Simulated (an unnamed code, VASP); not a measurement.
# MgAu in two plane-wave programs

Wanted: the spread between two codes on one cell, functional and k mesh. The cell is taken from a series of runs on this material, whose earlier steps may have relaxed, scaled, displaced or heated it; both programs get it as it stands.

Calculated with the unnamed code; plane waves, with VASP 6.6.1 beside it; LDA.

## (1) Starting point

It takes space group Pm-3m (No. 221, cubic). The conventional cell has a = 3.259 Å, b = 3.259 Å, c = 3.259 Å, α = 90.00°, β = 90.00°, γ = 90.00°. Mg has 8 Au at 2.82 Å nearest. Au has 8 Mg at 2.82 Å nearest. Farther neighbours are not listed.

Structure file:

```cif
data_structure
_symmetry_space_group_name_H-M 'P 1'
_symmetry_Int_Tables_number 1
_cell_length_a 3.2590
_cell_length_b 3.2590
_cell_length_c 3.2590
_cell_angle_alpha 90.000
_cell_angle_beta 90.000
_cell_angle_gamma 90.000
_cell_volume 34.61
loop_
_atom_site_label
_atom_site_type_symbol
_atom_site_fract_x
_atom_site_fract_y
_atom_site_fract_z
_atom_site_occupancy
Mg1 Mg 0.50000 0.50000 0.50000 1
Au2 Au 0.00000 0.00000 0.00000 1
```

## (2) VASP: relaxation of cell and atoms, LDA

The relaxed volume is the usual yardstick between codes: in a stiff, nearly cubic crystal its relative difference is about their pressure difference at one cell divided by the bulk modulus.

Lines of VASP's logs that name or quote its potential files are left out.

Input file INCAR:

```
PREC     = Accurate       # precision mode
ENCUT    = 600            # plane-wave cutoff, eV
EDIFF    = 1E-7           # SCF threshold, eV
ISMEAR   = 0              # smearing method
SIGMA    = 0.1            # smearing width, eV
LREAL    = False          # projectors in reciprocal space
LASPH    = True           # aspherical terms in the spheres
NELM     = 100            # most SCF steps
ALGO     = Normal         # electronic algorithm
ISIF     = 3              # what is computed and relaxed
LWAVE    = False          # write WAVECAR
LCHARG   = False          # write CHGCAR
GGA      = CA             # functional
IBRION   = 2              # ionic algorithm
NSW      = 80             # ionic steps
EDIFFG   = -0.005         # ionic threshold
```

Input file POSCAR:

```
MgAu
1.0
    3.2590000000      0.0000000000      0.0000000000
    0.0000000000      3.2590000000      0.0000000000
    0.0000000000      0.0000000000      3.2590000000
Mg Au
1 1
Direct
    0.5000000000      0.5000000000      0.5000000000
    0.0000000000      0.0000000000      0.0000000000
```

Input file KPOINTS:

```
regular mesh
0
Gamma
  12 12 12
```

Potentials, in the order of the species: Mg and Au (LDA family, release 64).

The run is started by

```sh
mpirun -np 1 vasp_std > vasp.out
```

Numbers of over 12 decimals in the logs are rounded to 6 here.

What it wrote:

```text
[banner, memory and clock lines left out]
POSCAR found type information on POSCAR MgAu
 POSCAR found :  2 types and       2 ions
 LDA part: xc-table for (Slater(with rela. corr.)+CA(PZ))
 , standard interpolation
 POSCAR, INCAR and KPOINTS ok, starting setup
 FFT: planning ... GRIDC
 FFT: planning ... GRID_SOFT
 FFT: planning ... GRID
 WAVECAR not read
 entering main loop
N       E                     dE             d eps       ncg     rms          rms(c)
DAV:   1     0.564093097670E+02    0.56409E+02   -0.64442E+03  1744   0.123E+03
DAV:   2    -0.690932906632E+01   -0.63319E+02   -0.59440E+02  1822   0.208E+02
DAV:   3    -0.820791308078E+01   -0.12986E+01   -0.12936E+01  2008   0.297E+01
DAV:   4    -0.821301890245E+01   -0.51058E-02   -0.51051E-02  1862   0.209E+00
DAV:   5    -0.821305502730E+01   -0.36125E-04   -0.36125E-04  1902   0.189E-01    0.568E+00
DAV:   6    -0.764646810203E+01    0.56659E+00   -0.31814E+00  1768   0.168E+01    0.285E+00
DAV:   7    -0.761939207463E+01    0.27076E-01   -0.31548E-02  1750   0.204E+00    0.157E+00
DAV:   8    -0.760412526300E+01    0.15267E-01   -0.96184E-03  1782   0.693E-01    0.113E-01
DAV:   9    -0.760406871351E+01    0.56549E-04   -0.18857E-04  1880   0.130E-01    0.552E-02
DAV:  10    -0.760406237768E+01    0.63358E-05   -0.80392E-06  1806   0.306E-02    0.714E-03
DAV:  11    -0.760406220401E+01    0.17368E-06   -0.19851E-07  1264   0.458E-03    0.269E-03
DAV:  12    -0.760406218239E+01    0.21618E-07   -0.79906E-08   962   0.226E-03
   1 F= -.76040622E+01 E0= -.76022910E+01  d E =-.760406E+01
       N       E                     dE             d eps       ncg     rms          rms(c)
DAV:   1    -0.821485401983E+01   -0.61079E+00   -0.99877E+00  1740   0.349E+01    0.461E+00
DAV:   2    -0.762424716413E+01    0.59061E+00   -0.34002E+00  1726   0.179E+01    0.113E+00
DAV:   3    -0.761864064040E+01    0.56065E-02   -0.23563E-02  1720   0.172E+00    0.607E-01
DAV:   4    -0.761627190399E+01    0.23687E-02   -0.76181E-03  1736   0.470E-01    0.753E-02
DAV:   5    -0.761629834960E+01   -0.26446E-04   -0.16405E-04  1780   0.119E-01    0.587E-02
DAV:   6    -0.761632802777E+01   -0.29678E-04   -0.29982E-05  1720   0.451E-02    0.739E-03
DAV:   7    -0.761632748715E+01    0.54062E-06   -0.18195E-06  1780   0.111E-02    0.171E-03
DAV:   8    -0.761632753429E+01   -0.47133E-07   -0.65437E-08   928   0.231E-03
   2 F= -.76163275E+01 E0= -.76149001E+01  d E =-.122654E-01
       N       E                     dE             d eps       ncg     rms          rms(c)
DAV:   1    -0.768057546305E+01   -0.64248E-01   -0.10421E+00  1738   0.114E+01    0.160E+00
DAV:   2    -0.762112449704E+01    0.59451E-01   -0.28379E-01  1714   0.539E+00    0.526E-01
DAV:   3    -0.762057714454E+01    0.54735E-03   -0.19173E-03  1732   0.442E-01    0.340E-01
DAV:   4    -0.762031987392E+01    0.25727E-03   -0.74015E-04  1736   0.145E-01    0.219E-02
DAV:   5    -0.762031928506E+01    0.58886E-06   -0.20956E-05  1762   0.435E-02    0.138E-02
DAV:   6    -0.762031944498E+01   -0.15992E-06   -0.38027E-06  1746   0.145E-02    0.102E-03
DAV:   7    -0.762031947566E+01   -0.30683E-07   -0.68159E-08   904   0.234E-03
   3 F= -.76203195E+01 E0= -.76187543E+01  d E =-.162573E-01
[... lines that VASP prints between these steps are left out, but for these:]
 reached required accuracy - stopping structural energy minimisation
```

From OUTCAR (step 2):

```text
 ion  position               nearest neighbor table
   1  0.500  0.500  0.500-   2 2.82   2 2.82   2 2.82   2 2.82   2 2.82   2 2.82   2 2.82   2 2.82

   2  0.000  0.000  0.000-   1 2.82   1 2.82   1 2.82   1 2.82   1 2.82   1 2.82   1 2.82   1 2.82

----------------------------------------------------------------------------------------

  volume of cell :      34.6141

  direct lattice vectors                    reciprocal lattice vectors
     3.259000000  0.000000000  0.000000000     0.306842590  0.000000000  0.000000000
     0.000000000  3.259000000  0.000000000     0.000000000  0.306842590  0.000000000
     0.000000000  0.000000000  3.259000000     0.000000000  0.000000000  0.306842590

 Following reciprocal coordinates:
            Coordinates               Weight
  0.000000  0.000000  0.000000      1.000000
  0.083333  0.000000  0.000000      6.000000
  0.166667  0.000000  0.000000      6.000000
  0.250000  0.000000  0.000000      6.000000
  0.333333  0.000000  0.000000      6.000000
  0.416667  0.000000  0.000000      6.000000
  0.500000  0.000000  0.000000      3.000000
  0.083333  0.083333  0.000000     12.000000
  0.166667  0.083333  0.000000     24.000000
  0.250000  0.083333  0.000000     24.000000
  0.333333  0.083333  0.000000     24.000000
  0.416667  0.083333  0.000000     24.000000
  0.500000  0.083333  0.000000     12.000000
  0.166667  0.166667  0.000000     12.000000
  0.250000  0.166667  0.000000     24.000000
  0.333333  0.166667  0.000000     24.000000
  0.416667  0.166667  0.000000     24.000000
  0.500000  0.166667  0.000000     12.000000
  0.250000  0.250000  0.000000     12.000000
  0.333333  0.250000  0.000000     24.000000
  0.416667  0.250000  0.000000     24.000000
  0.500000  0.250000  0.000000     12.000000
  0.333333  0.333333  0.000000     12.000000
  0.416667  0.333333  0.000000     24.000000
 [... further k-points ...]
   k-points           NKPTS =     84   k-points in BZ     NKDIM =     84   number of bands    NBANDS=     10
[...]
8      14.7359      0.00000
      9      15.4159      0.00000
     10      15.4159      0.00000

 k-point     7 :       0.5000    0.0000    0.0000
  band No.  band energies     occupation
      1      -0.0129      2.00000
      2       1.3710      2.00000
      3       2.2195      2.00000
      4       2.2195      2.00000
      5       2.6895      2.00000
      6       3.0681      2.00000
      7       4.5559      2.00000
      8      14.6339      0.00000
      9      15.7765      0.00000
     10      15.7765      0.00000

 k-point     8 :       0.0833    0.0833    0.0000
  band No.  band energies     occupation
      1      -2.0902      2.00000
      2       1.1222      2.00000
      3       1.1609      2.00000
      4       2.8536      2.00000
      5       2.9140      2.00000
      6       2.9258      2.00000
      7      11.7980      0.00000
      8      11.8019      0.00000
      9      12.9157      0.00000
     10      16.3093      0.00000

 k-point     9 :       0.1667    0.0833    0.0000
  band No.  band energies     occupation
      1      -1.7569      2.00000
      2       1.1826      2.00000
      3       1.3198      2.00000
      4       2.6978      2.00000
      5       2.7699      2.00000
      6       2.9386      2.00000
      7      10.0791      0.00000
      8      12.1959      0.00000
      9      13.3669      0.00000
     10      16.1065      0.00000

 [... further k-points ...]

------------------------ aborting loop because EDIFF is reached ----------------------------------------

  FORCE on cell =-STRESS in cart. coord.  units (eV):
  Direction    XX          YY          ZZ          XY          YZ          ZX
  --------------------------------------------------------------------------------------
  augment    65.55637    65.55637    65.55637     0.00000    -0.00000    -0.00000
  -------------------------------------------------------------------------------------
  Total        0.0000777      0.0000777      0.0000777     -0.0000000      0.0000000     -0.0000000
  in kB        0.0037438      0.0037438      0.0037438     -0.0000000      0.0000000     -0.0000000
  external PRESSURE =       0.0037438 kB  Pullay stress =       0.0000000 kB

 VOLUME and BASIS-vectors are now :
 -----------------------------------------------------------------------------
  energy-cutoff  :      600.00
  volume of cell :       33.27
      direct lattice vectors                 reciprocal lattice vectors
     3.216199856 -0.000000000 -0.000000000     0.310925951  0.000000000 -0.000000000
    -0.000000000  3.216199856 -0.000000000     0.000000000  0.310925951 -0.000000000
     0.000000000  0.000000000  3.216199856     0.000000000  0.000000000  0.310925951

 POSITION                                       TOTAL-FORCE (eV/Angst)
 -----------------------------------------------------------------------------------
      1.60810      1.60810      1.60810         0.000000      0.000000      0.000000
      0.00000      0.00000      0.00000        -0.000000     -0.000000      0.000000
 -----------------------------------------------------------------------------------
    total drift:                               -0.000000     -0.000000     -0.000000

  FREE ENERGIE OF THE ION-ELECTRON SYSTEM (eV)
  ---------------------------------------------------
  free  energy   TOTEN  =        -7.6203194757 eV

  energy  without entropy=       -7.6171891137  energy(sigma->0) =       -7.61875429

 reached required accuracy - stopping structural energy minimisation

[... 15 further parts left out ...]
```

## (3) the unnamed code: relaxation of cell and atoms, LDA

The unnamed code runs on its default PAW (the set named soft_2) files.

The same cell, functional (in two slightly different forms), mesh and smearing now go to the unnamed code, which takes its cutoff from its data sets.

Input file input.yaml:

```yaml
crystal:
  lattice:
    - [3.259, 0.0, 0.0]
    - [0.0, 3.259, 0.0]
    - [0.0, 0.0, 3.259]
  atoms:
    - { symbol: Mg, position: [0.5, 0.5, 0.5] }
    - { symbol: Au, position: [0.0, 0.0, 0.0] }
kpoints:
  mp_grid: { grid: [12, 12, 12] }
hamiltonian:
  xc: lda
scf:
  occupations: { method: gaussian, width: 0.1 }
output:
  forces: true
  stress: true
  eigenvalues: true
relax:
  adjacent_minimum: "off"
  f_tol: 0.005
  max_steps: 60
  cell: { stress_tol: 0.03 }
```

The run is started by

```sh
dft run input.yaml --threads 4 --pin off --max-ram 8192MiB --backend cpu --events-out ev --progress --plain --runs-dir out
```

What it wrote:

```text
Engine: dft, aarch64-unknown-linux-gnu
Pseudopotentials: kind: paw
Pseudopotential: Mg, paw, valence charge 10, recommended cutoff 420 eV (normal), Mg.paw
Pseudopotential: Au, paw, valence charge 19, recommended cutoff 420 eV (normal), Au.paw
Functional definition: SPW92
  exchange = slater_x
  correlation = pw_c
Crystal: 2 atoms, lattice volume = 34.614 Å³
Basis set: ecut = 420 eV, 691 PW (Γ)
Bands: 19, of which v1, the nominal top of the filled ones, is band 15 counted from 1 (14 counted from 0)
Symmetry: 48 space group operations
Space group: Pm-3m (ITA 221), of the structure as read, at distance tolerance 3.3e-5 Å
k-points: 84 of 1728
Non-local potential: Mg, projectors of the file, l = 0: 3, l = 1: 2, l = 2: 1
Non-local potential: Au, projectors of the file, l = 0: 3, l = 1: 2, l = 2: 2, l = 3: 1
PAW form: soft (Blöchl's): semilocal exchange-correlation on the pseudo side does not see the compensation charge
PAW frozen core: Mg, regenerated for the run's functional, and the local potential with it (the file was generated under x = pbe(κ = 0.804, μ = 0.219515), c = pbe(β = 0.066725))
PAW frozen core: Au, regenerated for the run's functional, and the local potential with it (the file was generated under x = pbe(κ = 0.804, μ = 0.219515), c = pbe(β = 0.066725))
PAW one-centre angular grid: Mg, 110 points (default); XC on 64 Gauss nodes
PAW one-centre angular grid: Au, 590 points (default); XC on 64 Gauss nodes
Initial density: superposition of atomic densities (neutral atoms: chi_scale 0, normalization atom), corrected by the library's trained network
Initial wavefunctions: pseudopotential atomic-orbital guess
Functional: x = slater, c = lda
SCF iter   1: F=—  HF=-14767.811225 eV  |F-HF|=—  |Δ(HF+E_count)|=         —  Δρ=6.90e-3  dr2=5.63e-3  ethr=1.77e-3  ⟨swp⟩=4.9  Hψ=6767  notcnv=0
preconditioner: auto → none  [metal: Δε(μ)=0.052 eV  Ē_g=10.884 eV  σ=0.100 eV  W_gap=0.29  n_scr=6 (ndim 8)  ℏωp=22.8 eV  f_vac=0.000  D(μ)=0.72/eV (n_scr^D=6)  sad-step TF]
SCF iter   2: F=—  HF=-14767.806997 eV  |F-HF|=—  |Δ(HF+E_count)|=   4.23e-3  Δρ=2.93e-3  dr2=1.03e-3  ethr=1.94e-5  ⟨swp⟩=2.0  Hψ=3391  notcnv=0
SCF iter   3: F=—  HF=-14767.806448 eV  |F-HF|=—  |Δ(HF+E_count)|=   5.49e-4  Δρ=5.56e-4  dr2=4.05e-5  ethr=3.56e-6  ⟨swp⟩=2.0  Hψ=2476  notcnv=0
SCF iter   4: F=—  HF=-14767.806453 eV  |F-HF|=—  |Δ(HF+E_count)|=   4.84e-6  Δρ=2.79e-4  dr2=3.47e-5  ethr=1.40e-7  ⟨swp⟩=2.0  Hψ=2693  notcnv=0  defer=3
SCF iter   5: F=—  HF=-14767.806443 eV  |F-HF|=—  |Δ(HF+E_count)|=   9.67e-6  Δρ=2.61e-5  dr2=1.43e-7  ethr=1.20e-7  ⟨swp⟩=2.0  Hψ=2054  notcnv=0
SCF iter   6: F=-14767.806443 eV  HF=-14767.806443 eV  |F-HF|=2.98e-9  |Δ(HF+E_count)|=   6.96e-8  Δρ=4.35e-6  dr2=3.07e-9  ethr=3.45e-10  ⟨swp⟩=6.2  Hψ=6516  notcnv=0
SCF 1 converged in 6 iterations: F = -14767.806443 eV  dr2 = 3.07e-9
  greatest PAW one-centre occupation: 1.002 electrons in one spin orbital (limit 2), on the Au atom at site 1 (counted from 0), in its partial waves of l = 0
relax step   1: F+E_penalty+E_count = -14767.80644340 eV  Δ(F+E_penalty+E_count) = +0.000e0 eV  max|allowed force component| = 7.889e-30 eV/Å  Δτ_max = 0.0000 Å  P = -3.406 GPa  Ω = 34.614 Å³  (6 SCF iters, dr2 threshold 1.00e-7 eV, accepted)
[...]
relax step   2: F+E_penalty+E_count = -14767.81307735 eV  Δ(F+E_penalty+E_count) = -6.634e-3 eV  max|allowed force component| = 2.794e-30 eV/Å  Δτ_max = 0.0000 Å  P = +2.830 GPa  Ω = 32.508 Å³  energy of the carried Pulay correction = +2.934e-4 eV  (6 SCF iters, dr2 threshold 2.00e-7 eV, accepted)
[...]
relax step   3: F+E_penalty+E_count = -14767.82030597 eV  Δ(F+E_penalty+E_count) = -7.229e-3 eV  max|allowed force component| = 3.648e-30 eV/Å  Δτ_max = 0.0000 Å  P = -0.192 GPa  Ω = 33.431 Å³  energy of the carried Pulay correction = +1.625e-4 eV  (5 SCF iters, dr2 threshold 2.00e-7 eV, accepted)
[...]
relax step   4: F+E_penalty+E_count = -14767.82035249 eV  Δ(F+E_penalty+E_count) = -4.652e-5 eV  max|allowed force component| = 3.550e-30 eV/Å  Δτ_max = 0.0000 Å  P = -0.010 GPa  Ω = 33.371 Å³  energy of the carried Pulay correction = +1.710e-4 eV  (4 SCF iters, dr2 threshold 9.21e-8 eV, accepted)
[...]
relax step   5: F+E_penalty+E_count = -14767.82016688 eV  Δ(F+E_penalty+E_count) = +1.856e-4 eV  max|allowed force component| = 3.024e-30 eV/Å  Δτ_max = 0.0000 Å  P = -0.007 GPa  Ω = 33.371 Å³  stress off target by 7.23e-3 GPa  SCF on the basis re-selected at this cell (its energy is not comparable with the rows above)  (5 SCF iters)
basis re-selected at this cell: Δ(F+E_penalty+E_count) = +1.856e-4 eV, ΔP = +0.003 GPa vs the last step (what re-selecting the basis moved, of the pressure what is left beyond the Pulay correction that the steps carried, after the strain that the cell walked since its last selection, with what the two solves' SCF thresholds leave and, on support functions, any second-order correction that the steps lacked; it is no m [...]
SCF converged after 5 iterations
Free energy (F): -14767.820167 eV
Harris-Foulkes:  -14767.820167 eV  (|F-HF|=1.82e-12)
Internal energy: -14767.816968 eV  (E = F + TS)
E sigma→0 (E₀):  -14767.818567 eV
Entropy (-TS):   -0.003199 eV (-1.600 meV/atom)
Fermi energy:    14.669073 eV
--- Per-component energies (eV) ---
  E_band       = -597.684054
  E_kinetic    = 683.567099
  E_local      = -3392.041291  (includes V_loc(G=0)·N_el)
  E_nonlocal   = 174.969918
  E_hartree    = 1322.652328
  E_xc         = -257.507475
  E_vxc        = -315.060130  (∫ρ·V_xc dr)
  E_paw        = -9693.562533  (= ΣΔE_a)
  E_vpaw       = -394.425559  (= ΣTr[D̂ρ^β])
  E_aug_tail   = 0.001283  (compensation charges beyond the density's cutoff)
  E_ewald      = -3606.569494
  E_core_change = 0.673197  (= ΣΔE_core)
  E_smearing   = -0.003199  (= −TS)
  E_closure    = 0.000000  (closes the sum)
  Σ components = -14767.820167   (vs F -14767.820167, Δ=0.00e0)
--- Forces (eV/Å), atoms counted from 1 ---
  atom   1  Mg     0.00000000    -0.00000000    -0.00000000
  atom   2  Au    -0.00000000    -0.00000000    -0.00000000
  max |Σ_I F_I| component: 6.57e-30 eV/Å
--- Stress (GPa, compression-positive) ---
       -0.007232       0.000000      -0.000000
        0.000000      -0.007232      -0.000000
       -0.000000      -0.000000      -0.007232
  P = ⅓ Tr σ = -0.0072 GPa (-0.072 kbar)
--- Band table (eV; the first three rows and the last of 84) ---
  k-point 0: bands = [... 11 lower, 10.6159, 10.6159, 10.6159, 20.1911, 20.1911, 20.1911, 23.8579, 23.8579]
  k-point 1: bands = [... 11 lower, 10.5591, 10.5591, 10.6223, 19.2509, 20.3487, 20.3487, 23.7424, 24.3346]
  k-point 2: bands = [... 11 lower, 10.4098, 10.4098, 10.6399, 17.5391, 20.7955, 20.7955, 23.4329, 24.7236]
  k-point 83: bands = [... 11 lower, 11.4407, 11.4407, 16.6609, 16.6609, 16.6609, 17.4023, 19.6161, 21.0283]
--- Relaxed structure (4 steps of the walk, 4 accepted, 1 SCFs on fresh bases) ---
  F+E_penalty+E_count = -14767.82016688 eV   max|allowed force component| = 3.024e-30 eV/Å   (the final SCF, on the basis selected at the relaxed cell)
  cell:  # Å, volume = 33.3709 Å³
    - [3.219505, 0, 0]
    - [0, 3.219505, 0]
    - [0, 0, 3.219505]
  atoms:
    - { symbol: Mg, position: [0.5, 0.5, 0.5] }
    - { symbol: Au, position: [0, 0, 0] }
```

Elapsed: 4.7 s, on 4 threads of Arm Neoverse V1, shared host; peak memory 0.35 GiB.

## (4) Comparison

Known differences besides the potentials themselves: the two LDA forms differ slightly; the data sets hold 29 valence electrons in the unnamed code (on its default PAW (the set named soft_2) files) and 13 in VASP; the cutoff is 420 eV in the unnamed code and 600 eV in VASP; VASP's log shows a relativistic correction to its local exchange, the unnamed code's none; the unnamed code adds a Pulay correction to the stress that steers its cell, VASP none. Total energies have different zeros and are not compared.

Both answers:

| quantity | unnamed code | VASP | difference |
| --- | --- | --- | --- |
| volume (Å³) | 33.37 | 33.27 | +0.31 % |
| edge a after relaxation, in the typed setting (Å) | 3.220 | 3.216 | +0.10 % |

## (5) Results

```yaml
difference_in_volume_relaxation_of_cell_and_atoms_lda: 0.31 %
```

The difference in volume is 0.31 % (relaxation of cell and atoms, LDA), within the 1.2 % picked in this series as the mark of a large difference, as far as the stopping tolerances let one tell. The data sets hold unlike numbers of valence electrons (29 in the unnamed code and 13 in VASP), so part of the differences may come from the potentials. How closely two codes agree says nothing of how well the functional describes the real material.

[Lines on the potential files, build, host, timing and source positions are cut from VASP's logs without a mark.]

[Logs are printed without paths, hosts, clocks, repeated set-up lines and the standing remarks that a program may print on its own settings, such as how far it seeks lower states.]

[Hosts, paths, dates, database ids (printed as entryN), source tags and the programs' standing remarks are cut or masked in the printed files.]

[VASP runs that did not converge can be left out without a line of their own.]
